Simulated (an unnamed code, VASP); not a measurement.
# AlP: VASP beside the unnamed code, part 2 of 2

Aim: how closely do two programs agree when they are given the same cell, functional and k mesh? The cell is taken from a series of VASP runs on this material, whose earlier steps may have relaxed, scaled or displaced it; both programs get it as it stands.

VASP 6.6.1 and the unnamed code.

So far: The structure; the unnamed code: zone-centre phonons, PBEsol with D3(BJ); VASP: zone-centre phonons, PBEsol with D3(BJ).

### 3. VASP: zone-centre phonons, PBEsol with D3(BJ) (continued)

Level of this step: PBEsol with D3(BJ); plane waves and PAW (P, Al) (VASP).

Numbers of over 12 decimals in the logs are rounded to 6 here.

From OUTCAR (step 3):

```text
ion  position               nearest neighbor table
   1  0.250  0.250  0.250-   2 2.35   2 2.35   2 2.35   2 2.35
   2  0.000  0.000  0.000-   1 2.35   1 2.35   1 2.35   1 2.35

  LATTYP: Found a face centered cubic cell.
 ALAT       =     5.4280867678

 Subroutine GETGRP returns: Found 24 space group operations
 (whereof 24 operations were pure point group operations)

The static configuration has the point symmetry T_d .

 Found     47 irreducible k-points:

   k-points           NKPTS =     47   k-points in BZ     NKDIM =     47   number of bands    NBANDS=     10

   dimension x,y,z NGX =    28 NGY =   28 NGZ =   28
   dimension x,y,z NGXF=    56 NGYF=   56 NGZF=   56

   ENCUT  =  450.0 eV  33.07 Ry    5.75 a.u.   6.64  6.64  6.64*2*pi/ulx,y,z

   NELECT =       8.0000    total number of electrons

 k-points in reciprocal lattice and weights: Automatic mesh
   0.00000000  0.00000000  0.00000000       0.001
   0.10000000  0.00000000  0.00000000       0.008
   0.20000000  0.00000000  0.00000000       0.008
   0.30000000  0.00000000  0.00000000       0.008
   0.40000000  0.00000000  0.00000000       0.008
   0.50000000  0.00000000  0.00000000       0.004
   0.10000000  0.10000000  0.00000000       0.006
   0.20000000  0.10000000  0.00000000       0.024
   0.30000000  0.10000000  0.00000000       0.024
[...]
-0.30000000  0.40000000  0.20000000       0.024
  -0.30000000  0.50000000  0.20000000       0.012

 Edisp (eV)   -0.54629

 average (electrostatic) potential at core
       1 -82.3434       2 -74.5717

 E-fermi :   4.8584

 k-point     1 :       0.0000    0.0000    0.0000
  band No.  band energies     occupation
      1      -6.9329      2.00000
      2       4.6555      2.00000
      3       4.6975      2.00000
      4       4.7383      2.00000
      5       8.0490      0.00000
      6       9.2200      0.00000
      7       9.2339      0.00000
      8       9.2492      0.00000
      9      13.5203      0.00000
    ...

 k-point     2 :       0.1000    0.0000    0.0000
  band No.  band energies     occupation
      1      -6.8192      2.00000
      2       3.8454      2.00000
      3       4.5553      2.00000
      4       4.6108      2.00000
      5       8.4254      0.00000
      6       9.4195      0.00000
      7       9.4465      0.00000
      8       9.5240      0.00000
      9      13.1399      0.00000
    ...

 k-point     3 :       0.2000    0.0000    0.0000
  band No.  band energies     occupation
      1      -6.4903      2.00000
      2       2.2689      2.00000
      3       4.3284      2.00000
      4       4.3828      2.00000
      5       8.2024      0.00000
      6       9.7408      0.00000
      7       9.7848      0.00000
      8      10.9028      0.00000
      9      12.8185      0.00000
    ...

 Edisp (eV)   -0.54629

  Total       0.00060     0.00400     0.00400     0.00000    -0.14127     0.00000
  in kB       0.02414     0.16030     0.16030     0.00000    -5.66100     0.00000
  external pressure =        0.11 kB  Pullay stress =        0.00 kB

  energy-cutoff  :      450.00
  volume of cell :       39.98
      direct lattice vectors                 reciprocal lattice vectors
     0.000000000  2.714043384  2.714043384    -0.184226974  0.184226974  0.184226974
     2.714043384  0.000000000  2.714043384     0.184226974 -0.184226974  0.184226974
     2.714043384  2.714043384  0.000000000     0.184226974  0.184226974 -0.184226974

 POSITION                                       TOTAL-FORCE (eV/Angst)
 -----------------------------------------------------------------------------------
      1.35702      1.35702      1.35702        -0.158523     -0.000000     -0.000000
     -0.01500      0.00000      0.00000         0.158523      0.000000      0.000000
 -----------------------------------------------------------------------------------
    total drift:                                0.000012     -0.000000     -0.000000

  FREE ENERGIE OF THE ION-ELECTRON SYSTEM (eV)
  ---------------------------------------------------
  free  energy   TOTEN  =       -11.5346219009 eV

  energy  without entropy=      -11.5346219009  energy(sigma->0) =      -11.53462190

 Eigenvectors and eigenvalues of the dynamical matrix
 ----------------------------------------------------

   1 f  =   13.383406 THz    84.090419 2PiTHz  446.422365 cm-1    55.349294 meV
             X         Y         Z           dx          dy          dz
      1.357022  1.357022  1.357022     0.682301   -0.000000   -0.000000
      0.000000  0.000000  0.000000    -0.731072    0.000000    0.000000

   2 f  =   13.383406 THz    84.090419 2PiTHz  446.422365 cm-1    55.349294 meV
             X         Y         Z           dx          dy          dz
      1.357022  1.357022  1.357022     0.000000    0.682301   -0.000000
      0.000000  0.000000  0.000000     0.000000   -0.731072    0.000000

   3 f  =   13.383406 THz    84.090419 2PiTHz  446.422365 cm-1    55.349294 meV
             X         Y         Z           dx          dy          dz
      1.357022  1.357022  1.357022    -0.000000   -0.000000   -0.682301
      0.000000  0.000000  0.000000     0.000000    0.000000    0.731072

   4 f/i=    0.000220 THz     0.001383 2PiTHz    0.007343 cm-1     0.000910 meV
             X         Y         Z           dx          dy          dz
      1.357022  1.357022  1.357022    -0.000000   -0.731072    0.000000
      0.000000  0.000000  0.000000    -0.000000   -0.682301    0.000000

   5 f/i=    0.000220 THz     0.001383 2PiTHz    0.007343 cm-1     0.000910 meV
             X         Y         Z           dx          dy          dz
      1.357022  1.357022  1.357022    -0.000000   -0.000000   -0.731072
      0.000000  0.000000  0.000000     0.000000    0.000000   -0.682301

   6 f/i=    0.000220 THz     0.001383 2PiTHz    0.007343 cm-1     0.000910 meV
             X         Y         Z           dx          dy          dz
      1.357022  1.357022  1.357022    -0.731072    0.000000   -0.000000
      0.000000  0.000000  0.000000    -0.682301    0.000000    0.000000

 ELASTIC MODULI CONTR FROM IONIC RELAXATION (kBar)
 Direction    XX          YY          ZZ          XY          YZ          ZX
 --------------------------------------------------------------------------------
 XX          -0.0000     -0.0000      0.0000      0.0000     -0.0000      0.0000
 YY          -0.0000     -0.0000     -0.0000      0.0000      0.0000      0.0000
 ZZ           0.0000     -0.0000     -0.0000     -0.0000      0.0000      0.0000
 XY           0.0000      0.0000     -0.0000   -336.1102     -0.0000      0.0000
 YZ          -0.0000      0.0000      0.0000     -0.0000   -336.1102      0.0000
 ZX           0.0000      0.0000      0.0000      0.0000      0.0000   -336.1102
 --------------------------------------------------------------------------------

 total charge
# of ion       s       p       d       tot
------------------------------------------
    1        1.008   1.596   0.000   2.604
    2        0.396   0.393   0.000   0.789
--------------------------------------------------
tot          1.404   1.989   0.000   3.393

[... 3 further parts left out ...]
```

CONTCAR:

```
AlP
   1.00000000000000
     0.0000000000000000    2.7140433839000000    2.7140433839000000
     2.7140433839000000    0.0000000000000000    2.7140433839000000
     2.7140433839000000    2.7140433839000000    0.0000000000000000
  P               Al
     1     1
Direct
     0.2500000000000000    0.2500000000000000    0.2500000000000000
     0.0027634046104387   -0.0027634046104387   -0.0027634046104387
```

The last energy, forces, stress and levels in OUTCAR belong to the last displaced cell, not to the cell of POSCAR. The PAW data sets were made with PBE, which is usual practice but a small mismatch for other functionals.

### 4. Differences

Known differences besides the potentials themselves: the cutoff is 420 eV in the unnamed code and 450 eV in VASP; the unnamed code makes its cores anew for this functional, VASP keeps those of its PBE data sets; VASP leaves aspherical gradient terms in its spheres out (LASPH is not set), the unnamed code keeps them; the unnamed code takes the dispersion share of the force constants at frozen C6 weights, VASP differentiates the full forces; VASP uses finite displacements, the unnamed code perturbation theory. Total energies have different zeros and are not compared.

The two programs side by side:

| quantity | unnamed code | VASP | difference |
| --- | --- | --- | --- |
| optical mode 1 to 3 (cm⁻¹) | 446.6 | 446.4 | +0.04 % |

Modes are paired by rising frequency and degeneracy, not by their patterns, so a pair may still set unlike modes beside each other.

### 5. What came out

```json
{
 "r.m.s. difference of the optical zone-centre modes, each program's sorted by frequency (zone-centre phonons, PBEsol with D3(BJ))": "0.18 cm⁻¹"
}
```

**Reading.** The r.m.s. difference of the optical zone-centre modes, each program's sorted by frequency is 0.18 cm⁻¹ (zone-centre phonons, PBEsol with D3(BJ)). How closely two codes agree says nothing of how well the functional describes the real material.

Measured cost of the runs behind these results (PBEsol+D3(BJ), AlP, 2 atoms, k-mesh 10×10×10), on shared hosts:

| program | run | cutoff | hardware | wall time |
| --- | --- | --- | --- | --- |
| VASP | finite displacements | 450 eV | 8 MPI ranks of Intel Xeon 6975P-C (Granite Rapids) | not given |
| unnamed code | DFPT phonons | 420 eV | 4 threads of Arm Neoverse V1 | 2.9 s |

[Lines on the potential files, build, host, timing and source positions are cut from VASP's logs without a mark.]

[Logs are printed without paths, hosts, clocks, repeated set-up lines and the standing remarks that a program may print on its own settings, such as how far it seeks lower states.]

[Hosts, paths, dates, database ids (printed as entryN), source tags and the programs' standing remarks are cut or masked in the printed files.]
